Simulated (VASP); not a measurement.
# Ge (Imma) in VASP: further runs

Runs on Ge. Level: r2SCAN. Tasks: single point.

All numbers are computed with VASP 6.6.1; they aren't measurements. Logs are shortened: lines on timing, memory, paths and dates and some standing lists are left out, and cuts for length are marked.

### Step 1. The cell of the first run

It takes space group Imma (No. 74, orthorhombic). The conventional cell has a = 3.921 Å, b = 4.039 Å, c = 5.545 Å, α = 90.00°, β = 90.00°, γ = 90.00°. Ge (site symmetry mm2) has 4 Ge at 2.41 to 2.44 Å as nearest neighbours.

### Step 2. Single point, r2SCAN (biaxial strain -2%)

Contents of POSCAR:

```
Ge
1.0
   -1.9603346112     -2.7723318018      2.0196810557
    1.9603346112     -2.7723318018      2.0196810557
    0.0000000000     -0.0000000037      4.0393621165
Ge
2
Direct
    0.5020073113      0.5020073113      0.4979926887
    0.7479926887      0.7479926887      0.7520073113
```

Contents of INCAR.step1:

```
PREC = Accurate ; ENCUT = 520
ISMEAR = 0 ; SIGMA = 0.01
LREAL = F ; LASPH = T
NELM = 80 ; NBANDS = 21
GGA = PE ; ALGO = Normal
EDIFF = 1E-4 ; LWAVE = T
LCHARG = F ; LUSENCCL = F
```

Contents of INCAR.step2:

```
PREC = Accurate ; ENCUT = 520
EDIFF = 1E-6 ; ISMEAR = 0
SIGMA = 0.01 ; LREAL = F
LASPH = T ; NELM = 80
ALGO = Normal ; ISIF = 2
LWAVE = F ; LCHARG = T
METAGGA = R2SCAN ; LMIXTAU = T
LELF = T ; LVHAR = T
NBANDS = 21 ; ISTART = 1
LUSENCCL = F
```

Contents of KPOINTS:

```
Automatic mesh
0
Gamma
  6 6 6
```

Potentials or basis: VASP PAW PBE potentials, release 64 (Ge_d).

The run is started by

```
$ cat potpaw_PBE.64/Ge_d/POTCAR > POTCAR
$ cp INCAR.step1 INCAR
$ mpirun -np 1 vasp_std > vasp.out
$ cp INCAR.step2 INCAR
$ mpirun -np 1 vasp_std > vasp.out
```

OUTCAR:

```text
PREC = Accurate
   ENCUT = 520
   EDIFF = 1E-6
   ISMEAR = 0
   LREAL = F
   LASPH = T
   NELM = 80
   ISIF = 2
   METAGGA = R2SCAN
   ISTART = 1

 ion  position               nearest neighbor table
   1  0.502  0.502  0.498-   2 2.41   2 2.41   2 2.44   2 2.44
   2  0.748  0.748  0.752-   1 2.41   1 2.41   1 2.44   1 2.44

  LATTYP: Found a body centered orthorhombic cell.
 ALAT       =     3.9206692224
 B/A-ratio  =     1.0302736312
 C/A-ratio  =     1.4142135654

  Lattice vectors:

 A1 = (   1.9603346112,   2.7723317981,   2.0196810608)
 A2 = (  -1.9603346112,   2.7723318018,  -2.0196810557)
 A3 = (  -1.9603346112,  -2.7723318018,   2.0196810557)

Analysis of symmetry for initial positions (statically):
=====================================================================
 Subroutine PRICEL returns:
 Original cell was already a primitive cell.

 Routine SETGRP: Setting up the symmetry group for a
 body centered orthorhombic supercell.

 Subroutine GETGRP returns: Found  8 space group operations
 (whereof  4 operations were pure point group operations)
 out of a pool of  8 trial point group operations.

The static configuration has the point symmetry C_2v.
 The point group associated with its full space group is D_2h.

Analysis of symmetry for dynamics (positions and initial velocities):
=====================================================================
 Subroutine PRICEL returns:
 Original cell was already a primitive cell.

 Routine SETGRP: Setting up the symmetry group for a
 body centered orthorhombic supercell.

 Subroutine GETGRP returns: Found  8 space group operations
 (whereof  4 operations were pure point group operations)
 out of a pool of  8 trial point group operations.

The dynamic configuration has the point symmetry C_2v.
 The point group associated with its full space group is D_2h.

 Subroutine INISYM returns: Found  8 space group operations
 (whereof  4 operations are pure point group operations),
 and found     1 'primitive' translations

----------------------------------------------------------------------------------------

                                     Primitive cell

  volume of cell :      43.9054

  direct lattice vectors                    reciprocal lattice vectors
    -1.960334611 -2.772331802  2.019681056    -0.255058497 -0.180353593 -0.000000000
     1.960334611 -2.772331802  2.019681056     0.255058497 -0.180353593 -0.000000000
     0.000000000 -0.000000004  4.039362117     0.000000000  0.180353592  0.247563841

  length of vectors
     3.950676774  3.950676774  4.039362117     0.312381586  0.312381586  0.306292791

  position of ions in fractional coordinates (direct lattice)
     0.502007311  0.502007311  0.497992689
     0.747992689  0.747992689  0.752007311

  ion indices of the primitive-cell ions
   primitive index   ion index
                 1           1
                 2           2

----------------------------------------------------------------------------------------

 KPOINTS: Automatic mesh

Automatic generation of k-mesh.
 Grid dimensions read from file:
 generate k-points for:    6    6    6

 Generating k-lattice:

  Cartesian coordinates                     Fractional coordinates (reciprocal lattice)
    -0.042509750 -0.030058932 -0.000000000     0.166666667  0.000000000  0.000000000
     0.042509750 -0.030058932 -0.000000000     0.000000000  0.166666667  0.000000000
     0.000000000  0.030058932  0.041260640    -0.000000000 -0.000000000  0.166666667

  Length of vectors
     0.052063598  0.052063598  0.051048798

  Shift w.r.t. Gamma in fractional coordinates (k-lattice)
     0.000000000  0.000000000  0.000000000

 Subroutine IBZKPT returns following result:
 ===========================================

 Found     46 irreducible k-points:

 Following reciprocal coordinates:
            Coordinates               Weight
  0.000000  0.000000  0.000000      1.000000
  0.166667  0.000000  0.000000      4.000000
  0.333333  0.000000  0.000000      4.000000
  0.500000  0.000000  0.000000      2.000000
  0.166667  0.166667  0.000000      2.000000
  0.333333  0.166667  0.000000      4.000000
[... 16 lines left out ...]
 -0.166667  0.333333  0.166667      4.000000
  0.500000  0.500000  0.166667      4.000000
 [... further k-points ...]
   k-points           NKPTS =     46   k-points in BZ     NKDIM =     46   number of bands    NBANDS=     21
   number of dos      NEDOS =    301   number of ions     NIONS =      2
   total plane-waves  NPLWV =  27000
   dimension x,y,z NGX =    30 NGY =   30 NGZ =   30
   dimension x,y,z NGXF=    60 NGYF=   60 NGZF=   60
   ions per type =               2
   NGX,Y,Z   is equivalent  to a cutoff of  12.62, 12.62, 12.35 a.u.
   NGXF,Y,Z  is equivalent  to a cutoff of  25.25, 25.25, 24.69 a.u.
 SYSTEM =  unknown system
   PREC   = accura    normal or accurate (medium, high low for compatibility)
   ISTART =      1    job   : 0-new  1-cont  2-samecut
   ICHARG =      0    charge: 1-file 2-atom 10-const
   ISPIN  =      1    spin polarized calculation?
   LNONCOLLINEAR =      F non collinear calculations
   LSORBIT =      F    spin-orbit coupling
   LASPH  =      T    aspherical Exc in radial PAW
   ENCUT  =  520.0 eV  38.22 Ry    6.18 a.u.   7.35  7.35  7.51*2*pi/ulx,y,z
   NELM   =     80;   NELMIN=  2; NELMDL=  0     # of ELM steps
   EDIFF  = 0.1E-05   stopping-criterion for ELM
   LREAL  =      F    real-space projection
   EDIFFG = 0.1E-04   stopping-criterion for IOM
   NSW    =      0    number of steps for IOM
   IBRION =     -1    ionic relax: 0-MD 1-quasi-New 2-CG
   NFREE  =      0    steps in history (QN), initial steepest desc. (CG)
   ISIF   =      2    stress and relaxation
   ISYM   =      2    0-nonsym 1-usesym 2-fastsym
   POTIM  = 0.5000    time-step for ionic-motion
   TEBEG  =    0.0;   TEEND  =   0.0 temperature during run
   PSTRESS=    0.0 pullay stress
   NELECT =      28.0000    total number of electrons
   NUPDOWN=      -1.0000    fix difference up-down
   EMIN   =  10.00;   EMAX   =-10.00  energy-range for DOS
   EFERMI =   0.00;   METHOD = LEGACY
   ISMEAR =     0;   SIGMA  =   0.01  broadening in eV -4-tet -1-fermi 0-gaus
   EFERMI_NEDOS =   21; number of points for ismear=-14 and -15
   IALGO  =     38    algorithm
   IMIX   =      4    mixing-type and parameters
     AMIX     =   0.40;   BMIX     =  1.00
     AMIX_MAG =   1.60;   BMIX_MAG =  1.00
  volume/ion in A,a.u.               =      21.95       148.14
  Fermi-wavevector in a.u.,A,eV,Ry     =   1.409142  2.662892 27.016835  1.985681
  Thomas-Fermi vector in A             =   2.531228
   LORBIT       =      0    0 simple, 1 ext, 2 COOP (PROOUT), +10 PAW based schemes
   METAGGA = R2SCAN    functional components
   LHFCALC =     F    Hartree Fock is set to
   AEXX    =    0.0000 exact exchange contribution
   IVDW    =     0    specifies the selected vdW correction
   LEPSILON=     F    determine dielectric tensor
   LRPA    =     F    only Hartree local field effects (RPA)
 non-spin polarized calculation
 Gauss-broadening in eV      SIGMA  =   0.01
  energy-cutoff  :      520.00
  volume of cell :       43.91
 maximum number of plane-waves:      1203
 NGX is ok and might be reduce to    30
   NGX = 15   NGY = 15   NGZ = 15

 number of electron      28.0000012 magnetization

 Free energy of the ion-electron system (eV)
  ---------------------------------------------------
  ext. energy  EPLUGINS =         0.00000000
  ---------------------------------------------------
  free energy    TOTEN  =       -27.67818441 eV

  energy without entropy =      -27.67818441  energy(sigma->0) =      -27.67818441

 E-fermi :   5.2741     XC(G=0): -10.9772

 val. band max:        5.2158775662   @ k =   0.0000   0.0000   0.0000
 cond. band min:       5.4757124247   @ k =   0.5000   0.0000   0.0000
 fundamental gap:      0.2598348585
 Fermi energy:         5.2740684405

 k-point     1 :       0.0000    0.0000    0.0000
  band No.  band energies     occupation
      1     -20.4349      2.00000
      2     -20.4271      2.00000
      3     -20.4092      2.00000
      4     -20.3828      2.00000
      5     -20.3810      2.00000
      6     -20.1638      2.00000
[... 13 lines left out ...]
     20      14.9821      0.00000
     21      15.2732      0.00000

 k-point     2 :       0.1667    0.0000    0.0000
  band No.  band energies     occupation
      1     -20.4422      2.00000
      2     -20.4258      2.00000
      3     -20.4249      2.00000
      4     -20.3607      2.00000
      5     -20.3601      2.00000
      6     -20.1725      2.00000
[... 13 lines left out ...]
     20      13.7718      0.00000
     21      14.0870      0.00000

 k-point     3 :       0.3333    0.0000    0.0000
  band No.  band energies     occupation
      1     -20.4512      2.00000
      2     -20.4371      2.00000
      3     -20.4116      2.00000
      4     -20.3403      2.00000
      5     -20.3355      2.00000
      6     -20.1822      2.00000
[... 13 lines left out ...]
     20      14.5103      0.00000
     21      14.8579      0.00000

 k-point     4 :       0.5000    0.0000    0.0000
  band No.  band energies     occupation
      1     -20.4529      2.00000
      2     -20.4391      2.00000
      3     -20.4043      2.00000
      4     -20.3364      2.00000
      5     -20.3273      2.00000
      6     -20.1887      2.00000
[... 13 lines left out ...]
     20      17.0731      0.00000
     21      17.4597      0.00000

 k-point     5 :       0.1667    0.1667    0.0000
  band No.  band energies     occupation
      1     -20.4434      2.00000
      2     -20.4347      2.00000
      3     -20.4208      2.00000
      4     -20.3643      2.00000
      5     -20.3416      2.00000
      6     -20.1984      2.00000
[... 13 lines left out ...]
     20      14.3752      0.00000
     21      15.4974      0.00000
[... 382 lines left out ...]
     20      15.9077      0.00000
     21      18.5093      0.00000

 k-point    22 :      -0.3333    0.3333    0.1667
  band No.  band energies     occupation
      1     -20.4799      2.00000
      2     -20.4614      2.00000
      3     -20.3542      2.00000
      4     -20.2914      2.00000
      5     -20.2697      2.00000
      6     -20.2611      2.00000
[... 13 lines left out ...]
     20      17.6773      0.00000
     21      18.0384      0.00000

 k-point    23 :      -0.1667    0.3333    0.1667
  band No.  band energies     occupation
      1     -20.4680      2.00000
      2     -20.4576      2.00000
      3     -20.3826      2.00000
      4     -20.3111      2.00000
      5     -20.2737      2.00000
      6     -20.2667      2.00000
[... 13 lines left out ...]
     20      16.1092      0.00000
     21      18.6708      0.00000

 k-point    24 :       0.5000    0.5000    0.1667
  band No.  band energies     occupation
      1     -20.4654      2.00000
      2     -20.4650      2.00000
      3     -20.3782      2.00000
      4     -20.3039      2.00000
      5     -20.2843      2.00000
      6     -20.2488      2.00000
[... 13 lines left out ...]
     20      17.6506      0.00000
     21      18.2640      0.00000

 [... further k-points ...]

------------------------ aborting loop because EDIFF is reached ----------------------------------------

  FORCE on cell =-STRESS in cart. coord.  units (eV):
  Direction    XX          YY          ZZ          XY          YZ          ZX
  --------------------------------------------------------------------------------------
  -------------------------------------------------------------------------------------
  Total        1.3108254      1.0604111      0.1676879      0.0000000      0.0000000      0.0000000
  in kB       47.8340582     38.6960510      6.1191937      0.0000000      0.0000000      0.0000000
  external PRESSURE =      30.8831009 kB  Pullay stress =       0.0000000 kB

 VOLUME and BASIS-vectors are now :
 -----------------------------------------------------------------------------
  energy-cutoff  :      520.00
  volume of cell :       43.91
      direct lattice vectors                 reciprocal lattice vectors
    -1.960334611 -2.772331802  2.019681056    -0.255058497 -0.180353593 -0.000000000
     1.960334611 -2.772331802  2.019681056     0.255058497 -0.180353593 -0.000000000
     0.000000000 -0.000000004  4.039362117     0.000000000  0.180353592  0.247563841

 POSITION                                       TOTAL-FORCE (eV/Angst)
 -----------------------------------------------------------------------------------
      0.00000     -2.78346      4.03936         0.000000     -0.004087     -0.000000
      0.00000     -4.14737      6.05904         0.000000      0.004087      0.000000
 -----------------------------------------------------------------------------------
    total drift:                                0.000000      0.000000      0.000000

  FREE ENERGIE OF THE ION-ELECTRON SYSTEM (eV)
  ---------------------------------------------------
  free  energy   TOTEN  =       -27.6781844078 eV

  energy  without entropy=      -27.6781844078  energy(sigma->0) =      -27.67818441
```

Run time: 58 s. Hardware: 1 × NVIDIA H100 80GB with 1 thread of AMD EPYC 7R13 (Zen 3), shared host; peak memory 1.3 GiB.

What came out:

```yaml
Free_energy: -27.6782 eV
Pressure: 3.1 GPa
Largest_force: 0.004 eV/Å
Band_gap_on_the_k_mesh: 0.26 eV, indirect (least direct gap 0.55 eV)
```

Forces in eV/Å, atoms in the order of the input:
```
Ge   0.000 -0.004  0.000
Ge   0.000  0.004  0.000
```

Stress tensor (GPa, compression positive):
```
4.78 0.00 0.00
0.00 3.87 0.00
0.00 0.00 0.61
```

Levels at points of the mesh, in eV from the valence-band top:
```tsv
k point	band 10	band 11	band 12	band 13	band 14	band 15	band 16	band 17	band 18	band 19
(0.00, 0.00, 0.00)	-25.34	-13.65	-0.27	-0.03	0.00	0.55	2.51	2.62	2.80	7.06
(0.50, 0.00, 0.00)	-25.31	-11.30	-8.10	-1.83	-1.60	0.26	3.76	3.95	7.48	11.36
(0.50, 0.50, 0.00)	-25.29	-9.46	-9.31	-3.70	-3.32	0.49	1.01	10.18	10.40	12.58
(0.00, 0.00, 0.50)	-25.31	-11.45	-8.14	-1.57	-1.53	0.62	3.98	3.98	7.68	10.92
(0.50, 0.00, 0.50)	-25.30	-9.46	-9.46	-3.40	-3.40	0.88	0.88	10.18	10.18	12.55
```

Caveat: the PAW data sets were made with another functional, which shifts forces and pressure a little.

[end of part 1 of 2]
